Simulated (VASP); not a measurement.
## NaCa3: single point with PBEsol

Crystal: NaCa3.

```
Na Ca
1.0
     0.00000    4.29789    4.29789
     4.29789    0.00000    4.29789
     4.29789    4.29789    0.00000
Na Ca
1 3
Direct
  0.00000 0.00000 0.00000
  0.25000 0.25000 0.25000
  0.75000 0.75000 0.75000
  0.50000 0.50000 0.50000
```

```
Program             : VASP 6.6.1
Task                : single point
Functional          : PBEsol
Potentials or basis : VASP PAW PBE potentials, release 64 (Na_pv, Ca_sv)
Cutoff              : 520 eV
k mesh              : 4 × 4 × 4
Occupations         : fermi-dirac, width 0.1 eV
Spin                : no spin polarisation
```

- Pressure: 0.0 GPa

Levels at points of the mesh, in eV from the Fermi level:
| k point | band 14 | band 15 | band 16 | band 17 | band 18 | band 19 | band 20 | band 21 | band 22 | band 23 |
| --- | --- | --- | --- | --- | --- | --- | --- | --- | --- | --- |
| (0.00, 0.00, 0.00) | -22.98 | -22.98 | -4.01 | 0.36 | 0.36 | 0.36 | 0.37 | 0.37 | 0.79 | 0.79 |
| (0.50, 0.00, 0.00) | -22.98 | -22.98 | -2.51 | -2.25 | 0.19 | 0.19 | 0.62 | 0.62 | 0.72 | 1.23 |
| (0.50, 0.50, 0.00) | -22.97 | -22.97 | -1.99 | -1.81 | -0.70 | -0.59 | 0.13 | 0.13 | 1.35 | 1.42 |

Wall time 28 s on 1 thread of Intel(R) Xeon(R) 6975P-C (Granite Rapids) (shared host), peak memory 0.31 GiB.

Caveat: the PAW data sets were made with another functional, which shifts forces and pressure a little.
